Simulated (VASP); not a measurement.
# HfO2: convergence with the k-mesh and speed settings, part 2 of 4

A convergence test on HfO2: the k-mesh and speed settings. The series runs use r2SCAN. The start is a computed cell from the Materials Project.

VASP 6.6.1; r2SCAN; plane waves and PAW (Hf_pv, O).

Still holding for the runs below: Spin-orbit coupling is off here; with elements this heavy it splits and shifts levels by tenths of an eV or more.

So far. Step 5 (K-mesh: 4 4 3): Against the run before the energy moves by -2.97 meV an atom and the pressure by -0.09 GPa, after 14 cycles in 7.8 s.

### 6. K-mesh: 6 6 4

Contents of INCAR:

```
SYSTEM = HfO2
PREC = Accurate
ENCUT = 520
EDIFF = 1E-06
NELM = 100
ISMEAR = -1
SIGMA = 0.05
LREAL = .FALSE.
ALGO = Normal
METAGGA = R2SCAN
LASPH = .TRUE.
NBANDS = 28
LORBIT = 11
LWAVE = .FALSE.
LCHARG = .FALSE.
KPAR = 8
ISIF = 2
```

Contents of POSCAR:

```
HfO2
1.0
    3.5580193300      0.0000000000      0.0000000000
    0.0000000000      3.5580193300      0.0000000000
    0.0000000000      0.0000000000      5.1718612100
Hf O
2 4
Direct
    0.5000000000      0.5000000000      0.5000000000
    0.0000000000      0.0000000000      0.0000000000
    0.0000000000      0.5000000000      0.6972078800
    0.5000000000      0.0000000000      0.8027921200
    0.5000000000      0.0000000000      0.3027921200
    0.0000000000      0.5000000000      0.1972078800
```

Contents of KPOINTS:

```
Automatic mesh
0
Gamma
6 6 4
0 0 0
```

Potentials, in the order of the species: Hf_pv and O (PBE family, release 64).

On the command line:

```
> mpirun -np 8 vasp_std
```

Output:

```text
[banner, memory and clock lines left out]
running    8 mpi-ranks, on    1 nodes
[...]
[... a notice as in an earlier step ...]

 [... a notice as in an earlier step ...]

 LDA part: xc-table for (None), standard interpolation
 POSCAR, INCAR and KPOINTS ok, starting setup
[...]
entering main loop
       N       E                     dE             d eps       ncg     rms          rms(c)
DAV:   1     0.171635862689E+03    0.17164E+03   -0.25973E+04  1680   0.162E+03
DAV:   2    -0.147509104444E+03   -0.31914E+03   -0.31193E+03  2160   0.390E+02
DAV:   3    -0.160919403735E+03   -0.13410E+02   -0.13373E+02  2004   0.746E+01
DAV:   4    -0.161055018098E+03   -0.13561E+00   -0.13552E+00  2244   0.825E+00
[...]
DAV:  13    -0.137305076133E+03    0.66650E-05   -0.39880E-05  2108   0.375E-02    0.537E-02
DAV:  14    -0.137305074970E+03    0.11635E-05   -0.30623E-06  1792   0.118E-02    0.244E-02
DAV:  15    -0.137305075154E+03   -0.18411E-06   -0.11579E-06  1132   0.593E-03
   1 F= -.13730508E+03 E0= -.13730508E+03  d E =-.101182E-09
```

Wall time 16 s (8 MPI ranks of Intel Xeon 6975P-C (Granite Rapids), shared host); peak memory 1.7 GiB; 2 min of CPU time.

From OUTCAR (step 6):

```text
  Total        0.2273466      0.2273466      0.0709485      0.0000000      0.0000000      0.0000000
  in kB        5.5633409      5.5633409      1.7361624      0.0000000      0.0000000      0.0000000
  external PRESSURE =       4.2876147 kB  Pullay stress =       0.0000000 kB

 POSITION                                       TOTAL-FORCE (eV/Angst)
 -----------------------------------------------------------------------------------
      1.77901      1.77901      2.58593        -0.000000     -0.000000      0.000000
      0.00000      0.00000      0.00000         0.000000     -0.000000      0.000000
      0.00000      1.77901      3.60586        -0.000000     -0.000000     -0.002836
      1.77901      0.00000      4.15193        -0.000000     -0.000000      0.002836
      1.77901      0.00000      1.56600        -0.000000     -0.000000      0.002836
      0.00000      1.77901      1.01993         0.000000      0.000000     -0.002836
 -----------------------------------------------------------------------------------
    total drift:                                0.000000      0.000000      0.000000

  FREE ENERGIE OF THE ION-ELECTRON SYSTEM (eV)
  ---------------------------------------------------
  free  energy   TOTEN  =      -137.3050751539 eV

  energy  without entropy=     -137.3050751538  energy(sigma->0) =     -137.30507515

[... 1 part as in an earlier step ...]

[... 2 further parts left out ...]
[key lines of the parts left out:]
E-fermi :   4.2017
```

Against the run before the energy moves by -0.14 meV an atom and the pressure by -0.02 GPa, after 15 cycles in 16 s.

### 7. K-mesh: 8 8 5

INCAR is that of step 6.

POSCAR is that of step 6.

Contents of KPOINTS:

```
Automatic mesh
0
Gamma
8 8 5
0 0 0
```

On the command line:

```
> mpirun -np 8 vasp_std
```

Output:

```text
[... set-up lines as in an earlier step ...]
 entering main loop
       N       E                     dE             d eps       ncg     rms          rms(c)
DAV:   1     0.172083659415E+03    0.17208E+03   -0.26142E+04  2520   0.162E+03
DAV:   2    -0.147439912474E+03   -0.31952E+03   -0.31086E+03  3232   0.390E+02
DAV:   3    -0.160924105913E+03   -0.13484E+02   -0.13444E+02  3044   0.750E+01
DAV:   4    -0.161054956124E+03   -0.13085E+00   -0.13077E+00  3368   0.815E+00
[...]
DAV:  12    -0.137305084589E+03    0.12101E-04   -0.98508E-05  3000   0.661E-02    0.262E-01
DAV:  13    -0.137305079805E+03    0.47836E-05   -0.34110E-05  3212   0.352E-02    0.535E-02
DAV:  14    -0.137305078854E+03    0.95180E-06   -0.23699E-06  2536   0.105E-02
   1 F= -.13730508E+03 E0= -.13730508E+03  d E =-.393956E-10
```

Wall time 21 s (8 MPI ranks); peak memory 1.7 GiB.

From OUTCAR (step 7):

```text
  Total        0.2355580      0.2355580      0.0779121      0.0000000      0.0000000     -0.0000000
  in kB        5.7642799      5.7642799      1.9065675      0.0000000      0.0000000     -0.0000000
  external PRESSURE =       4.4783758 kB  Pullay stress =       0.0000000 kB

 POSITION                                       TOTAL-FORCE (eV/Angst)
 -----------------------------------------------------------------------------------
      1.77901      1.77901      2.58593         0.000000     -0.000000     -0.000000
      0.00000      0.00000      0.00000        -0.000000     -0.000000     -0.000000
      0.00000      1.77901      3.60586        -0.000000      0.000000     -0.002479
      1.77901      0.00000      4.15193         0.000000     -0.000000      0.002479
      1.77901      0.00000      1.56600        -0.000000     -0.000000      0.002479
      0.00000      1.77901      1.01993        -0.000000     -0.000000     -0.002479
 -----------------------------------------------------------------------------------
    total drift:                                0.000000      0.000000      0.000000

  FREE ENERGIE OF THE ION-ELECTRON SYSTEM (eV)
  ---------------------------------------------------
  free  energy   TOTEN  =      -137.3050788537 eV

  energy  without entropy=     -137.3050788536  energy(sigma->0) =     -137.30507885

[... 1 part as in an earlier step ...]

[... 2 further parts left out ...]
[key lines of the parts left out:]
E-fermi :   4.2369
```

Against the run before the energy stays within 0.01 meV an atom; the pressure moves by +0.02 GPa, after 14 cycles in 21 s.

### 8. K-mesh: 9 9 7

INCAR is that of step 7.

POSCAR is that of step 7.

Contents of KPOINTS:

```
Automatic mesh
0
Gamma
9 9 7
0 0 0
```

On the command line:

```
> mpirun -np 8 vasp_std
```

Output:

```text
[... set-up lines as in an earlier step ...]
 entering main loop
       N       E                     dE             d eps       ncg     rms          rms(c)
DAV:   1     0.178438604117E+03    0.17844E+03   -0.26138E+04  3360   0.161E+03
DAV:   2    -0.146965819007E+03   -0.32540E+03   -0.31755E+03  4268   0.394E+02
DAV:   3    -0.160910202202E+03   -0.13944E+02   -0.13903E+02  3992   0.763E+01
DAV:   4    -0.161054836777E+03   -0.14463E+00   -0.14453E+00  4516   0.859E+00
[...]
DAV:  13    -0.137305099809E+03    0.55655E-05   -0.36497E-05  4288   0.362E-02    0.531E-02
DAV:  14    -0.137305098777E+03    0.10318E-05   -0.26664E-06  3476   0.111E-02    0.259E-02
DAV:  15    -0.137305098940E+03   -0.16307E-06   -0.11577E-06  2304   0.595E-03
   1 F= -.13730510E+03 E0= -.13730510E+03  d E =-.790394E-10
```

It took 26 s on 8 MPI ranks; peak memory 1.9 GiB.

From OUTCAR (step 8):

```text
  Total        0.2272717      0.2272717      0.0699620      0.0000000      0.0000000      0.0000000
  in kB        5.5615063      5.5615063      1.7120225      0.0000000      0.0000000      0.0000000
  external PRESSURE =       4.2783450 kB  Pullay stress =       0.0000000 kB

 POSITION                                       TOTAL-FORCE (eV/Angst)
 -----------------------------------------------------------------------------------
      1.77901      1.77901      2.58593        -0.000000     -0.000000      0.000000
      0.00000      0.00000      0.00000         0.000000     -0.000000      0.000000
      0.00000      1.77901      3.60586         0.000000      0.000000     -0.002779
      1.77901      0.00000      4.15193        -0.000000     -0.000000      0.002779
      1.77901      0.00000      1.56600         0.000000     -0.000000      0.002779
      0.00000      1.77901      1.01993         0.000000     -0.000000     -0.002779
 -----------------------------------------------------------------------------------
    total drift:                                0.000000      0.000000      0.000000

  FREE ENERGIE OF THE ION-ELECTRON SYSTEM (eV)
  ---------------------------------------------------
  free  energy   TOTEN  =      -137.3050989401 eV

  energy  without entropy=     -137.3050989400  energy(sigma->0) =     -137.30509894

[... 1 part as in an earlier step ...]

[... 2 further parts left out ...]
[key lines of the parts left out:]
E-fermi :   4.1929
```

Against the run before the energy stays within 0.01 meV an atom; the pressure moves by -0.02 GPa, after 15 cycles in 26 s.

### 9. K-mesh: 12 12 8

INCAR is that of step 8.

POSCAR is that of step 8.

Contents of KPOINTS:

```
Automatic mesh
0
Gamma
12 12 8
0 0 0
```

On the command line:

```
> mpirun -np 8 vasp_std
```

Output:

```text
[... set-up lines as in an earlier step ...]
 entering main loop
       N       E                     dE             d eps       ncg     rms          rms(c)
DAV:   1     0.178348809330E+03    0.17835E+03   -0.26151E+04  7840   0.161E+03
DAV:   2    -0.147114823369E+03   -0.32546E+03   -0.31676E+03  9992   0.394E+02
DAV:   3    -0.160914043137E+03   -0.13799E+02   -0.13758E+02  9372   0.757E+01
DAV:   4    -0.161054913002E+03   -0.14087E+00   -0.14076E+00 10552   0.841E+00
[...]
DAV:  13    -0.137305102948E+03    0.55585E-05   -0.35964E-05  9988   0.359E-02    0.548E-02
DAV:  14    -0.137305101893E+03    0.10549E-05   -0.26686E-06  8028   0.110E-02    0.265E-02
DAV:  15    -0.137305102039E+03   -0.14657E-06   -0.12016E-06  5388   0.606E-03
   1 F= -.13730510E+03 E0= -.13730510E+03  d E =-.226731E-10
```

Run time: 51 s. Hardware: 8 MPI ranks; peak memory 2.7 GiB; 6.7 min of CPU time.

OUTCAR, selected parts (step 9):

```text
  Total        0.2271250      0.2271250      0.0699586      0.0000000      0.0000000      0.0000000
  in kB        5.5579173      5.5579173      1.7119386      0.0000000      0.0000000      0.0000000
  external PRESSURE =       4.2759244 kB  Pullay stress =       0.0000000 kB

 POSITION                                       TOTAL-FORCE (eV/Angst)
 -----------------------------------------------------------------------------------
      1.77901      1.77901      2.58593        -0.000000      0.000000      0.000000
      0.00000      0.00000      0.00000         0.000000      0.000000      0.000000
      0.00000      1.77901      3.60586        -0.000000      0.000000     -0.002778
      1.77901      0.00000      4.15193         0.000000      0.000000      0.002778
      1.77901      0.00000      1.56600         0.000000      0.000000      0.002778
      0.00000      1.77901      1.01993        -0.000000      0.000000     -0.002778
 -----------------------------------------------------------------------------------
    total drift:                                0.000000      0.000000      0.000000

  FREE ENERGIE OF THE ION-ELECTRON SYSTEM (eV)
  ---------------------------------------------------
  free  energy   TOTEN  =      -137.3051020393 eV

  energy  without entropy=     -137.3051020393  energy(sigma->0) =     -137.30510204

[... 1 part as in an earlier step ...]

[... 2 further parts left out ...]
[key lines of the parts left out:]
E-fermi :   4.2556
```

Against the run before the energy stays within 0.01 meV an atom and the pressure within 0.01 GPa, after 15 cycles in 51 s.

### 10. The k-mesh series as a table

This step: convergence of r2SCAN results with the mesh; plane waves and PAW (VASP 6.6.1).

This step runs nothing: it gathers the runs above.

Differences are taken from the run with 12 12 8. Results of the series, by row:

```
setting     status  energy less the reference (meV/atom)  pressure (GPa)  largest force difference (meV/Å)  gap (eV)  SCF cycles  wall time (s)
  2 2 2  converged                                 42.58           1.638                             128.6     5.243          15            6.4
  3 3 2  converged                                 7.007          0.6367                             4.078     5.285          14            5.6
  3 3 3  converged                                 3.117          0.5379                             11.31     5.309          14            5.6
  4 4 3  converged                                0.1479          0.4453                             0.883     5.314          14            7.8
  6 6 4  converged                              0.004482          0.4288                             0.058     5.294          15           16.2
  8 8 5  converged                              0.003865          0.4478                             0.299     5.302          14             21
  9 9 7  converged                               5.17e-4          0.4278                             0.001     5.298          15             26
12 12 8  converged                                     0          0.4276                                 0     5.294          15             51
```

### 11. Speed settings: KPAR = 1, NCORE = 1

This step: r2SCAN; plane waves and PAW (Hf_pv, O) (VASP 6.6.1).

KPAR splits the ranks over k-points and NCORE shares a band among ranks; these and NSIM or LPLANE change the time, not the physics, while LREAL, PREC, ALGO and ISYM can move both.

Changes to INCAR since step 9:

```diff
@@ -15,3 +15,4 @@
 LCHARG = .FALSE.
-KPAR = 8
+KPAR = 1
+NCORE = 1
 ISIF = 2
```

POSCAR is that of step 9.

Contents of KPOINTS:

```
Automatic mesh
0
Gamma
6 6 5
0 0 0
```

On the command line:

```
> mpirun -np 8 vasp_std
```

Output:

```text
[banner, memory and clock lines left out]
running    8 mpi-ranks, on    1 nodes
 distrk:  each k-point on    8 cores,    1 groups
 distr:  one band on    1 cores,    8 groups

 POSCAR found type information on POSCAR HfO
 POSCAR found :  2 types and       6 ions
 [... a notice as in an earlier step ...]

 [... a notice as in an earlier step ...]

 LDA part: xc-table for (None), standard interpolation
|                                                                             |
|           W    W    AA    RRRRR   N    N  II  N    N   GGGG   !!!           |
|           W    W   A  A   R    R  NN   N  II  NN   N  G    G  !!!           |
|           W    W  A    A  R    R  N N  N  II  N N  N  G       !!!           |
|           W WW W  AAAAAA  RRRRR   N  N N  II  N  N N  G  GGG   !            |
|           WW  WW  A    A  R   R   N   NN  II  N   NN  G    G                |
|           W    W  A    A  R    R  N    N  II  N    N   GGGG   !!!           |
|                                                                             |
|     The number of bands has been changed from the values supplied in        |
|     The orbitals not found in the WAVECAR file will be initialized with     |
|     random numbers, which is usually adequate. For correlated               |
|     calculations, however, you should redo the groundstate calculation.     |
|     I found NBANDS = 28. Now, NBANDS = 32.                                  |
|                                                                             |

 POSCAR, INCAR and KPOINTS ok, starting setup
 FFT: planning ... GRIDC
 FFT: planning ... GRID_SOFT
 FFT: planning ... GRID
 WAVECAR not read
 entering main loop
       N       E                     dE             d eps       ncg     rms          rms(c)
DAV:   1     0.157344322758E+03    0.15734E+03   -0.25278E+04  1920   0.141E+03
DAV:   2    -0.147545931867E+03   -0.30489E+03   -0.29371E+03  2432   0.358E+02
DAV:   3    -0.160932855151E+03   -0.13387E+02   -0.13331E+02  2384   0.670E+01
DAV:   4    -0.161054908673E+03   -0.12205E+00   -0.12201E+00  2424   0.711E+00
DAV:   5    -0.161056147323E+03   -0.12386E-02   -0.12386E-02  2440   0.654E-01    0.800E+01
DAV:   6    -0.136844921508E+03    0.24211E+02   -0.25736E+01  2224   0.318E+01    0.578E+01
DAV:   7    -0.137360920769E+03   -0.51600E+00   -0.39674E+00  2560   0.114E+01    0.291E+01
DAV:   8    -0.137420758007E+03   -0.59837E-01   -0.17376E+00  2144   0.778E+00    0.119E+01
DAV:   9    -0.137317885911E+03    0.10287E+00   -0.78702E-01  2064   0.487E+00    0.371E+00
DAV:  10    -0.137305203226E+03    0.12683E-01   -0.39425E-02  2168   0.130E+00    0.111E+00
DAV:  11    -0.137305088583E+03    0.11464E-03   -0.31572E-03  2520   0.358E-01    0.469E-01
DAV:  12    -0.137305070300E+03    0.18283E-04   -0.10432E-04  2376   0.694E-02    0.159E-01
DAV:  13    -0.137305079664E+03   -0.93643E-05   -0.10311E-05  2312   0.254E-02    0.519E-02
DAV:  14    -0.137305079956E+03   -0.29167E-06   -0.41899E-07  1360   0.437E-03
   1 F= -.13730508E+03 E0= -.13730508E+03  d E =-.625300E-11
```

Wall time 14 s (8 MPI ranks); peak memory 1 GiB.

From OUTCAR (step 11):

```text
   k-points           NKPTS =     30   k-points in BZ     NKDIM =     30   number of bands    NBANDS=     32

   NELECT =      44.0000    total number of electrons

 E-fermi :   4.3403

 k-point     1 :       0.0000    0.0000    0.0000
  band No.  band energies     occupation
    ...
     18       1.7893      2.00000
     19       2.4491      2.00000
     20       2.9835      2.00000
     21       3.0444      2.00000
     22       3.0444      2.00000
     23       8.4187      0.00000
     24       8.4326      0.00000
     25       9.6790      0.00000
     26       9.8761      0.00000
     27      10.3648      0.00000
    ...

  Total        0.2396150      0.2396150      0.0825831      0.0000000      0.0000000     -0.0000000
  in kB        5.8635571      5.8635571      2.0208699      0.0000000      0.0000000     -0.0000000
  external PRESSURE =       4.5826614 kB  Pullay stress =       0.0000000 kB

 POSITION                                       TOTAL-FORCE (eV/Angst)
 -----------------------------------------------------------------------------------
      1.77901      1.77901      2.58593        -0.000000      0.000000      0.000000
      0.00000      0.00000      0.00000         0.000000      0.000000      0.000000
      0.00000      1.77901      3.60586         0.000000      0.000000     -0.002693
      1.77901      0.00000      4.15193         0.000000      0.000000      0.002693
      1.77901      0.00000      1.56600        -0.000000      0.000000      0.002693
      0.00000      1.77901      1.01993         0.000000      0.000000     -0.002693
 -----------------------------------------------------------------------------------
    total drift:                                0.000000      0.000000      0.000000

  FREE ENERGIE OF THE ION-ELECTRON SYSTEM (eV)
  ---------------------------------------------------
  free  energy   TOTEN  =      -137.3050799560 eV

  energy  without entropy=     -137.3050799560  energy(sigma->0) =     -137.30507996

[... 7 parts as in an earlier step ...]

[... 9 further parts left out ...]
```

A gap read on the k-mesh alone can miss the band edges.

This step gave:

| Property | Result |
| --- | --- |
| SCF cycles | 14 |
| bands | 32 |
| irreducible k-points | 30 |
| Fermi energy | 4.340 eV |
| pressure | 0.4583 GPa |
| valence top at k | 0, 0, 0.4 |
| gap on the k-mesh | 5.302 eV |

The series starts at -22.8842 eV an atom and 0.46 GPa, after 14 cycles in 14 s.

[end of part 2 of 4]

[Lines on the potential files, build, host, timing and source positions are cut from VASP's logs without a mark.]

[Logs are printed without paths, hosts, clocks, repeated set-up lines and the standing remarks that a program may print on its own settings, such as how far it seeks lower states.]

[Hosts, paths, dates, database ids (printed as entryN), source tags and the programs' standing remarks are cut or masked in the printed files.]

[A measured line is paired with the nearest computed mode of its activity, which favours agreement.]

[In band tables of VASP the shares of atoms and orbitals are scaled to a sum of 1 inside the atoms' spheres.]
